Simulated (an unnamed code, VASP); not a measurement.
# CoTe: VASP beside the unnamed code

Aim: how closely do two programs agree when they are given the same cell, functional and k mesh? The cell is taken from a series of VASP runs on this material, whose earlier steps may have relaxed, scaled or displaced it; both programs get it as it stands.

Calculated with the unnamed code; plane waves, with VASP 6.6.1 beside it; relaxation of cell and atoms at LDA.

**1. Set-up**

Symmetry: P6_3/mmc, No. 194, hexagonal system. Conventional cell: a = 3.817 Å, b = 3.817 Å, c = 5.159 Å, α = 90.00°, β = 90.00°, γ = 120.00°. Nearest to Te lie 6 Co at 2.55 Å. Nearest to Co lie 6 Te at 2.55 Å and 2 Co at 2.58 Å. Farther neighbours and most contacts between anions are not listed.

As a file:

```xyz
4
Lattice="3.8173 0.0000 0.0000 -1.9087 3.3059 0.0000 0.0000 0.0000 5.1590" Properties=species:S:1:pos:R:3 pbc="T T T"
Te    1.9087    1.1020    3.8692
Te    0.0000    2.2039    1.2897
Co    0.0000    0.0000    2.5795
Co    0.0000    0.0000    0.0000
```

**2. VASP: relaxation of cell and atoms, LDA**

The relaxed volume is the usual yardstick between codes: its relative difference is about their pressure difference at one cell divided by the bulk modulus.

Lines of VASP's logs that name or quote its potential files are left out.

Contents of INCAR:

```
SYSTEM = CoTe
PREC = Accurate
ENCUT = 450
EDIFF = 1E-06
NELM = 100
ISMEAR = 1
SIGMA = 0.15
LREAL = .FALSE.
ALGO = Normal
GGA = CA
NBANDS = 23
ISPIN = 2
MAGMOM = 0 0 2 -2
LMAXMIX = 4
LORBIT = 11
LWAVE = .FALSE.
LCHARG = .FALSE.
KPAR = 4
IBRION = 2
NSW = 50
ISIF = 3
EDIFFG = -0.004
```

Contents of POSCAR:

```
CoTe
1.0
    3.8173421259      0.0000000000      0.0000000000
   -1.9086710630      3.3059152560      0.0000000000
    0.0000000000      0.0000000000      5.1589646783
Te Co
2 2
Direct
    0.6666666667      0.3333333333      0.7500000000
    0.3333333333      0.6666666667      0.2500000000
    0.0000000000      0.0000000000      0.5000000000
    0.0000000000      0.0000000000      0.0000000000
```

Contents of KPOINTS:

```
Automatic mesh
0
Gamma
10 10 8
0 0 0
```

Potentials, in the order of the species: Te and Co (LDA family, release 64).

Launch:

```bash
> mpirun -np 4 vasp_std
```

Numbers of over 12 decimals in the logs are rounded to 6 here.

The program printed:

```text
[banner, memory and clock lines left out]
running    4 mpi-ranks, on    1 nodes
 distrk:  each k-point on    1 cores,    4 groups
 distr:  one band on    1 cores,    1 groups

 POSCAR found type information on POSCAR TeCo
 POSCAR found :  2 types and       4 ions
 LDA part: xc-table for (Slater(with rela. corr.)+CA(PZ))
 , standard interpolation
 POSCAR, INCAR and KPOINTS ok, starting setup
 FFT: planning ... GRIDC
 FFT: planning ... GRID_SOFT
 FFT: planning ... GRID
 WAVECAR not read
 entering main loop
       N       E                     dE             d eps       ncg     rms          rms(c)
DAV:   1     0.174784894959E+03    0.17478E+03   -0.11327E+04  6448   0.120E+03
DAV:   2    -0.139244814401E+02   -0.18871E+03   -0.17802E+03  6573   0.273E+02
DAV:   3    -0.247510373231E+02   -0.10827E+02   -0.10414E+02  8185   0.792E+01
DAV:   4    -0.250846184479E+02   -0.33358E+00   -0.33312E+00  7903   0.133E+01
DAV:   5    -0.250962913710E+02   -0.11673E-01   -0.11672E-01  8873   0.250E+00    0.173E+01
DAV:   6    -0.265826240024E+02   -0.14863E+01   -0.13232E+01  7028   0.588E+01    0.136E+01
DAV:   7    -0.247186237497E+02    0.18640E+01   -0.87307E+00  7533   0.525E+01    0.645E+00
DAV:   8    -0.246167859955E+02    0.10184E+00   -0.95464E-01  9006   0.111E+01    0.230E+00
DAV:   9    -0.246042893099E+02    0.12497E-01   -0.89902E-02  8606   0.358E+00    0.111E+00
DAV:  10    -0.246037891395E+02    0.50017E-03   -0.31027E-03  7553   0.492E-01    0.884E-01
DAV:  11    -0.246023545045E+02    0.14346E-02   -0.20482E-03  9499   0.561E-01    0.264E-01
DAV:  12    -0.246023815182E+02   -0.27014E-04   -0.51473E-04 10080   0.206E-01    0.622E-02
DAV:  13    -0.246023839812E+02   -0.24630E-05   -0.29573E-05  9809   0.736E-02    0.367E-02
DAV:  14    -0.246023794443E+02    0.45369E-05   -0.65116E-06  7835   0.311E-02    0.109E-02
DAV:  15    -0.246023790094E+02    0.43488E-06   -0.22333E-06  5415   0.121E-02
   1 F= -.24602379E+02 E0= -.24602460E+02  d E =-.246024E+02  mag=    -0.0000
 curvature:   0.00 expect dE= 0.000E+00 dE for cont linesearch  0.000E+00
 trial: gam= 0.00000 g(F)=  0.228E-47 g(S)=  0.411E-05 ort = 0.000E+00 (trialstep = 0.100E+01)
 search vector abs. value=  0.411E-05
 bond charge predicted
       N       E                     dE             d eps       ncg     rms          rms(c)
DAV:   1    -0.246024061126E+02   -0.26668E-04   -0.40742E-04  7513   0.243E-01    0.418E-02
DAV:   2    -0.246024309854E+02   -0.24873E-04   -0.30232E-04  7546   0.294E-01    0.516E-02
DAV:   3    -0.246023838173E+02    0.47168E-04   -0.13341E-04  7492   0.205E-01    0.109E-02
DAV:   4    -0.246023821626E+02    0.16547E-05   -0.74270E-06  7282   0.210E-02    0.434E-03
DAV:   5    -0.246023819942E+02    0.16838E-06   -0.22964E-07  3556   0.725E-03
   2 F= -.24602382E+02 E0= -.24602468E+02  d E =-.298483E-05  mag=     0.0000
 trial-energy change:   -0.000003  1 .order   -0.000003   -0.000004   -0.000002
 step:   2.2037(harm=  2.2037)  dis= 0.00000  next Energy=   -24.602384 (dE=-0.453E-05)
 reached required accuracy - stopping structural energy minimisation
```

Hardware: 4 MPI ranks of Intel Xeon Platinum 8488C (Sapphire Rapids), shared host.

Parts of OUTCAR (step 2):

```text
ion  position               nearest neighbor table
   1  0.667  0.333  0.750-   3 2.55   4 2.55   3 2.55   4 2.55   3 2.55   4 2.55   2 3.39   2 3.39
                             2 3.39   2 3.39   2 3.39   2 3.39
   2  0.333  0.667  0.250-   3 2.55   4 2.55   3 2.55   4 2.55   3 2.55   4 2.55   1 3.39   1 3.39
                             1 3.39   1 3.39   1 3.39   1 3.39
   3  0.000  0.000  0.500-   1 2.55   2 2.55   1 2.55   2 2.55   1 2.55   2 2.55   4 2.58   4 2.58

  LATTYP: Found a hexagonal cell.
 ALAT       =     3.8173421259
 C/A-ratio  =     1.3514546268

 Subroutine GETGRP returns: Found 24 space group operations
 (whereof 12 operations were pure point group operations)

The static configuration has the point symmetry D_3d.
 The point group associated with its full space group is D_6h.

 Found     70 irreducible k-points:

   k-points           NKPTS =     70   k-points in BZ     NKDIM =     70   number of bands    NBANDS=     23

   dimension x,y,z NGX =    28 NGY =   28 NGZ =   36
   dimension x,y,z NGXF=    56 NGYF=   56 NGZF=   72

   ENCUT  =  450.0 eV  33.07 Ry    5.75 a.u.   6.60  6.60  8.92*2*pi/ulx,y,z

   NELECT =      30.0000    total number of electrons

 k-points in reciprocal lattice and weights: Automatic mesh
   0.00000000  0.00000000  0.00000000       0.001
   0.10000000 -0.00000000  0.00000000       0.007
   0.20000000 -0.00000000  0.00000000       0.007
   0.30000000  0.00000000  0.00000000       0.007
   0.40000000  0.00000000  0.00000000       0.007
   0.50000000  0.00000000  0.00000000       0.004
   0.10000000  0.10000000  0.00000000       0.007
   0.20000000  0.10000000  0.00000000       0.015
   0.30000000  0.10000000  0.00000000       0.015
[...]
0.40000000  0.20000000  0.50000000       0.007
   0.30000000  0.30000000  0.50000000       0.007

 average (electrostatic) potential at core
       1 -84.7299       2 -84.7299       3 -76.5443       4 -76.5443

 E-fermi :  11.4673

 spin component 1
 k-point     1 :       0.0000    0.0000    0.0000
  band No.  band energies     occupation
    ...
     10       9.6659      1.00000
     11      10.6020      1.00000
     12      10.6020      1.00000
     13      10.6977      1.00000
     14      10.6977      1.00000
     15      12.0652     -0.00000
     16      13.0964     -0.00000
     17      13.7503     -0.00000
     18      13.7898     -0.00000
     19      13.7898     -0.00000
    ...

 k-point     2 :       0.1000   -0.0000    0.0000
  band No.  band energies     occupation
    ...
     10       9.7044      1.00000
     11      10.2916      1.00000
     12      10.6011      1.00000
     13      10.6822      1.00000
     14      10.6996      1.00000
     15      12.0112     -0.00000
     16      12.9639     -0.00000
     17      13.2038     -0.00000
     18      13.8067     -0.00000
     19      14.8606      0.00000
    ...

 k-point     3 :       0.2000   -0.0000    0.0000
  band No.  band energies     occupation
    ...
     10       9.8086      1.00000
     11      10.0093      1.00000
     12      10.4658      1.00000
     13      10.6480      1.00000
     14      10.7058      1.00000
     15      11.8037     -0.00338
     16      12.3228     -0.00000
     17      13.2552     -0.00000
     18      13.9605     -0.00000
     19      15.2029      0.00000
    ...

 k-point     4 :       0.3000    0.0000    0.0000
  band No.  band energies     occupation
    ...
     11       9.9440      1.00000
     12      10.2075      1.00000
     13      10.6084      1.00000
     14      10.7178      1.00000
     15      11.3092      1.02986
     16      11.7470     -0.01207
     17      13.0479     -0.00000
     18      14.2232     -0.00000
     19      15.0565      0.00000
     20      16.8401      0.00000
    ...

 k-point     5 :       0.4000    0.0000    0.0000
  band No.  band energies     occupation
    ...
     12      10.0584      1.00000
     13      10.5287      1.00000
     14      10.6999      1.00000
     15      10.7334      1.00000
     16      11.4042      0.82335
     17      12.8735     -0.00000
     18      14.4387     -0.00000
     19      15.0302      0.00000
     20      16.1733      0.00000
     21      16.4359      0.00000
    ...

 k-point     6 :       0.5000    0.0000    0.0000
  band No.  band energies     occupation
    ...
     12      10.1029      1.00000
     13      10.3050      1.00000
     14      10.6066      1.00000
     15      10.7417      1.00000
     16      11.3073      1.03072
     17      12.8230     -0.00000
     18      14.5181      0.00000
     19      15.0696      0.00000
     20      15.8926      0.00000
     21      16.2489      0.00000
    ...

  Total       -0.0059112     -0.0059112     -0.0088735      0.0000000      0.0000000      0.0000000
  in kB       -0.1455095     -0.1455095     -0.2184280      0.0000000      0.0000000      0.0000000
  external PRESSURE =      -0.1698157 kB  Pullay stress =       0.0000000 kB

  energy-cutoff  :      450.00
  volume of cell :       65.09
      direct lattice vectors                 reciprocal lattice vectors
     3.817247466  0.000000000  0.000000000     0.261968869  0.151247797 -0.000000000
    -1.908623733  3.305833278 -0.000000000    -0.000000000  0.302495594 -0.000000000
     0.000000000  0.000000000  5.157830801    -0.000000000  0.000000000  0.193879954

 POSITION                                       TOTAL-FORCE (eV/Angst)
 -----------------------------------------------------------------------------------
      1.90862      1.10194      3.86837        -0.000000     -0.000000      0.000000
     -0.00000      2.20389      1.28946         0.000000      0.000000      0.000000
      0.00000      0.00000      2.57892        -0.000000     -0.000000      0.000000
      0.00000      0.00000      0.00000        -0.000000      0.000000      0.000000
 -----------------------------------------------------------------------------------
    total drift:                               -0.000000      0.000000      0.000000

  FREE ENERGIE OF THE ION-ELECTRON SYSTEM (eV)
  ---------------------------------------------------
  free  energy   TOTEN  =       -24.6023819942 eV

  energy  without entropy=      -24.6026413859  energy(sigma->0) =      -24.60246846

 reached required accuracy - stopping structural energy minimisation

 total charge
# of ion       s       p       d       tot
------------------------------------------
    1        1.356   1.950   0.142   3.448
    2        1.356   1.950   0.142   3.448
    3        0.412   0.480   7.588   8.480
    4        0.412   0.480   7.588   8.480
--------------------------------------------------
tot          3.536   4.861  15.461  23.857

 magnetization (x)
# of ion       s       p       d       tot
------------------------------------------
    1        0.000   0.000   0.000   0.000
    2        0.000   0.000   0.000   0.000
    3        0.000   0.000   0.000   0.000
    4       -0.000  -0.000  -0.000  -0.000
--------------------------------------------------
tot          0.000   0.000   0.000   0.000

[... 1 further part left out ...]
```

The moments of VASP's start collapse, so its state is non-magnetic.

(Continued in part 2 of 2.)

[Lines on the potential files, build, host, timing and source positions are cut from VASP's logs without a mark.]

[Logs are printed without paths, hosts, clocks, repeated set-up lines and the standing remarks that a program may print on its own settings, such as how far it seeks lower states.]

[Hosts, paths, dates, database ids (printed as entryN), source tags and the programs' standing remarks are cut or masked in the printed files.]
